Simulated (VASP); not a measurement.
# AlCr2: how cutoff and mesh change the relaxed cell, part 2 of 2

How far does the relaxed cell of AlCr2 depend on cutoff and k mesh? The starting structure is a computed structure from the Materials Project. The first relaxation on each setting starts from this cell expanded by 3 % in volume.

VASP 6.6.1.

Results so far: reference 12.17 Å³ an atom; a cutoff of 270 eV 11.87 Å³ an atom.

## Step 4: Relaxation with a 9×9×9 mesh

Level of this step: PBEsol, spin-polarised from an antiferromagnetic start; plane waves and PAW (Cr_pv, Al) (VASP).

Against step 2 the input has a 9×9×9 mesh. This run starts from the cell of an earlier relaxation, which isn't shown; the restart sets up the plane waves anew.

INCAR

```
SYSTEM = AlCr2
PREC = Accurate
ENCUT = 450
EDIFF = 1E-06
NELM = 100
ISMEAR = 1
SIGMA = 0.15
LREAL = .FALSE.
ALGO = Normal
GGA = PS
NBANDS = 21
ISPIN = 2
MAGMOM = 3 -3 0
LASPH = .TRUE.
LMAXMIX = 4
LORBIT = 11
LWAVE = .FALSE.
LCHARG = .FALSE.
KPAR = 4
IBRION = 2
NSW = 50
ISIF = 3
EDIFFG = -0.006
```

POSCAR

```
AlCr2
1.0
   -1.4595347913      1.4595347913      4.2877889978
    1.4595347913     -1.4595347913      4.2877889978
    1.4595347913      1.4595347913     -4.2877889978
Cr Al
2 1
Direct
    0.6848175412      0.6848175412      0.0000000000
    0.3151824588      0.3151824588      0.0000000000
    0.0000000000      0.0000000000      0.0000000000
```

KPOINTS

```
Automatic mesh
0
Gamma
9 9 9
0 0 0
```

The projector-augmented-wave data sets are Cr_pv and Al (PBE family, release 64).

The run is started by

```console
> mpirun -np 4 vasp_std
```

The log of the run:

```text
[... set-up lines as in an earlier step ...]
 entering main loop
       N       E                     dE             d eps       ncg     rms          rms(c)
DAV:   1     0.249950781824E+03    0.24995E+03   -0.13830E+04  6412   0.126E+03
DAV:   2    -0.182139560227E+02   -0.26816E+03   -0.26048E+03  6375   0.402E+02
DAV:   3    -0.269800409229E+02   -0.87661E+01   -0.86066E+01  7126   0.865E+01
DAV:   4    -0.271235638692E+02   -0.14352E+00   -0.14344E+00  7422   0.105E+01
[...]
DAV:  17    -0.249311302502E+02   -0.22641E-04   -0.52043E-04  8728   0.158E-01    0.609E-03
DAV:  18    -0.249311330352E+02   -0.27849E-05   -0.21491E-05  7294   0.458E-02    0.497E-03
DAV:  19    -0.249311332676E+02   -0.23244E-06   -0.11953E-06  4807   0.672E-03
   1 F= -.24931133E+02 E0= -.24929903E+02  d E =-.249311E+02  mag=    -0.0000
[... from here on, the cycles between the ionic steps are left out ...]
   2 F= -.24931136E+02 E0= -.24929907E+02  d E =-.291463E-05  mag=     0.0000
   3 F= -.24931147E+02 E0= -.24929917E+02  d E =-.136177E-04  mag=     0.0000
   4 F= -.24931147E+02 E0= -.24929917E+02  d E =-.138312E-04  mag=     0.0000
   5 F= -.24931147E+02 E0= -.24929917E+02  d E =-.137013E-04  mag=     0.0000
   6 F= -.24931148E+02 E0= -.24929919E+02  d E =-.147815E-05  mag=     0.0000
   7 F= -.24931149E+02 E0= -.24929919E+02  d E =-.159569E-05  mag=     0.0000
[...]
reached required accuracy - stopping structural energy minimisation
```

It took 71 s on 4 MPI ranks of Intel Xeon 6975P-C (Granite Rapids), shared host; peak memory 1.1 GiB; 4.7 min of CPU time.

OUTCAR, selected parts (step 4):

```text
  Total       -0.0000701     -0.0000701     -0.0064356      0.0000000      0.0000000      0.0000000
  in kB       -0.0030751     -0.0030751     -0.2825000      0.0000000      0.0000000      0.0000000
  external PRESSURE =      -0.0962167 kB  Pullay stress =       0.0000000 kB

 POSITION                                       TOTAL-FORCE (eV/Angst)
 -----------------------------------------------------------------------------------
      0.00000      0.00000      5.86874         0.000000      0.000000     -0.001843
      0.00000      0.00000      2.70149        -0.000000     -0.000000      0.001843
      0.00000      0.00000      0.00000        -0.000000     -0.000000      0.000000
 -----------------------------------------------------------------------------------
    total drift:                                0.000000     -0.000000      0.000000

  FREE ENERGIE OF THE ION-ELECTRON SYSTEM (eV)
  ---------------------------------------------------
  free  energy   TOTEN  =       -24.9311485646 eV

  energy  without entropy=      -24.9274601304  energy(sigma->0) =      -24.92991909

 magnetization (x)
# of ion       s       p       d       tot
------------------------------------------
    1       -0.000   0.000   0.000   0.000
    2        0.000  -0.000  -0.000  -0.000
    3        0.000   0.000   0.000   0.000
--------------------------------------------------
tot          0.000   0.000   0.000   0.000

[... 1 part as in an earlier step ...]

[... 3 further parts left out ...]
[key lines of the parts left out:]
E-fermi :  10.2397
```

With a 9×9×9 mesh the cell ends at 12.166 Å³ an atom, -0.02 % from the reference.

## Step 5: Relaxation with a cutoff of 600 eV

Against step 2 the input has ENCUT = 600. This run starts from the cell of an earlier relaxation, which isn't shown; the restart sets up the plane waves anew.

Edit INCAR of step 4 so:

```diff
@@ -2,3 +2,3 @@
 PREC = Accurate
-ENCUT = 450
+ENCUT = 600
 EDIFF = 1E-06
```

POSCAR

```
AlCr2
1.0
   -1.4607441723      1.4607441723      4.2868557100
    1.4607441723     -1.4607441723      4.2868557100
    1.4607441723      1.4607441723     -4.2868557100
Cr Al
2 1
Direct
    0.6848417160      0.6848417160      0.0000000000
    0.3151582840      0.3151582840      0.0000000000
    0.0000000000      0.0000000000      0.0000000000
```

KPOINTS

```
Automatic mesh
0
Gamma
16 16 16
0 0 0
```

The run is started by

```console
> mpirun -np 4 vasp_std
```

The log of the run:

```text
[... set-up lines as in an earlier step ...]
 entering main loop
       N       E                     dE             d eps       ncg     rms          rms(c)
DAV:   1     0.286709672425E+03    0.28671E+03   -0.16010E+04 29412   0.156E+03
DAV:   2    -0.168512322122E+02   -0.30356E+03   -0.29503E+03 29521   0.450E+02
DAV:   3    -0.269688138161E+02   -0.10118E+02   -0.99215E+01 33086   0.969E+01
DAV:   4    -0.271327504738E+02   -0.16394E+00   -0.16379E+00 33647   0.117E+01
[...]
DAV:  17    -0.249354867449E+02   -0.15149E-04   -0.41532E-04 41405   0.143E-01    0.441E-03
DAV:  18    -0.249354887551E+02   -0.20102E-05   -0.18775E-05 33105   0.520E-02    0.432E-03
DAV:  19    -0.249354888775E+02   -0.12234E-06   -0.51550E-07 21979   0.511E-03
   1 F= -.24935489E+02 E0= -.24934549E+02  d E =-.249355E+02  mag=    -0.0000
[...]
reached required accuracy - stopping structural energy minimisation
```

Wall time 4 min (4 MPI ranks); peak memory 2.6 GiB.

From OUTCAR (step 5):

```text
  Total       -0.0023102     -0.0023102      0.0059294      0.0000000      0.0000000      0.0000000
  in kB       -0.1011621     -0.1011621      0.2596416      0.0000000      0.0000000      0.0000000
  external PRESSURE =       0.0191058 kB  Pullay stress =       0.0000000 kB

 POSITION                                       TOTAL-FORCE (eV/Angst)
 -----------------------------------------------------------------------------------
      0.00000      0.00000      5.87164        -0.000000     -0.000000     -0.005619
      0.00000      0.00000      2.70208         0.000000      0.000000      0.005619
      0.00000      0.00000      0.00000        -0.000000     -0.000000     -0.000000
 -----------------------------------------------------------------------------------
    total drift:                                0.000000     -0.000000     -0.000000

  FREE ENERGIE OF THE ION-ELECTRON SYSTEM (eV)
  ---------------------------------------------------
  free  energy   TOTEN  =       -24.9354888775 eV

  energy  without entropy=      -24.9326690745  energy(sigma->0) =      -24.93454894

 magnetization (x)
# of ion       s       p       d       tot
------------------------------------------
    1        0.000   0.000   0.002   0.002
    2       -0.000  -0.000  -0.002  -0.002
    3        0.000   0.000   0.000   0.000
--------------------------------------------------
tot          0.000   0.000   0.000   0.000

[... 2 parts as in an earlier step ...]

[... 2 further parts left out ...]
[key lines of the parts left out:]
E-fermi :  10.2050
```

With a cutoff of 600 eV the cell ends at 12.196 Å³ an atom, +0.22 % from the reference.

## Step 6: Relaxation with a 24×24×24 mesh

Against step 2 the input has a 24×24×24 mesh. This run starts from the cell of an earlier relaxation, which isn't shown; the restart sets up the plane waves anew.

Edit INCAR of step 5 so:

```diff
@@ -2,3 +2,3 @@
 PREC = Accurate
-ENCUT = 600
+ENCUT = 450
 EDIFF = 1E-06
```

POSCAR

```
AlCr2
1.0
   -1.4599883864      1.4599883864      4.2852836078
    1.4599883864     -1.4599883864      4.2852836078
    1.4599883864      1.4599883864     -4.2852836078
Cr Al
2 1
Direct
    0.6848173455      0.6848173455      0.0000000000
    0.3151826545      0.3151826545      0.0000000000
    0.0000000000      0.0000000000      0.0000000000
```

KPOINTS

```
Automatic mesh
0
Gamma
24 24 24
0 0 0
```

The run is started by

```console
> mpirun -np 4 vasp_std
```

The log of the run:

```text
[... set-up lines as in an earlier step ...]
 entering main loop
       N       E                     dE             d eps       ncg     rms          rms(c)
DAV:   1     0.249708327893E+03    0.24971E+03   -0.13830E+04 90836   0.126E+03
DAV:   2    -0.182552455059E+02   -0.26796E+03   -0.26001E+03 90232   0.402E+02
DAV:   3    -0.269868849715E+02   -0.87316E+01   -0.85864E+01101312   0.868E+01
DAV:   4    -0.271272962882E+02   -0.14041E+00   -0.14032E+00103732   0.104E+01
[...]
DAV:  17    -0.249346356642E+02   -0.15302E-04   -0.43347E-04127781   0.146E-01    0.439E-03
DAV:  18    -0.249346380063E+02   -0.23421E-05   -0.20033E-05100441   0.524E-02    0.444E-03
DAV:  19    -0.249346380925E+02   -0.86242E-07   -0.22543E-07 67179   0.491E-03
   1 F= -.24934638E+02 E0= -.24933747E+02  d E =-.249346E+02  mag=     0.0000
[...]
2 F= -.24934635E+02 E0= -.24933744E+02  d E =0.309267E-05  mag=     0.0000
[...]
3 F= -.24934658E+02 E0= -.24933767E+02  d E =-.201969E-04  mag=    -0.0000
[...]
4 F= -.24934657E+02 E0= -.24933766E+02  d E =-.193258E-04  mag=     0.0000
[...]
soft stop encountered!  aborting job ...
   5 F= -.24934658E+02 E0= -.24933767E+02  d E =-.200002E-04  mag=    -0.0000
[...]
opt :   0.5260  next Energy=   -24.934658 (dE=-0.203E-04)
 deleting file STOPCAR
```

Wall time 16 min (4 MPI ranks); peak memory 4.1 GiB.

The run was stopped at its time limit, after 5 ionic steps.

## Step 7: The runs compared

```tsv
run	ended	volume (Å³/atom)	change (%)	pressure left (GPa)	core minutes
reference	converged	12.169	-	0.0	45.2
a cutoff of 270 eV	converged	11.865	-2.5	0.0	38.0
a 9×9×9 mesh	converged	12.166	-0.02	-0.01	11.9
a cutoff of 600 eV	converged	12.196	0.22	0.0	65.7
a 24×24×24 mesh	cut off by time	-	-	-	154.0
```

Core minutes are wall time times ranks, summed over the relaxations behind a row (those for a bulk modulus apart), on shared hosts.

## Step 8: Outcome

```yaml
volume_of_the_reference: 12.17 Å³/atom
volume_against_the_reference_a_cutoff_of_270_ev: -2.50 %
volume_against_the_reference_a_9x9x9_mesh: -0.02 %
volume_against_the_reference_a_cutoff_of_600_ev: +0.22 %
```

The volume moves most with a cutoff of 270 eV: -2.50 % against the reference (450 eV, 16×16×16 mesh). On finer settings it changes by +0.22 % with a cutoff of 600 eV. No finer mesh gave a result. A cell that shrinks at the lower cutoff is the usual mark of Pulay stress, the error that a plane-wave basis makes when it is kept while the volume changes. No result to use came from a 24×24×24 mesh. Further runs on this material are not shown.

[Lines on the potential files, build, host, timing and source positions are cut from VASP's logs without a mark.]

[Logs are printed without paths, hosts, clocks, repeated set-up lines and the standing remarks that a program may print on its own settings, such as how far it seeks lower states.]

[Hosts, paths, dates, database ids (printed as entryN), source tags and the programs' standing remarks are cut or masked in the printed files.]
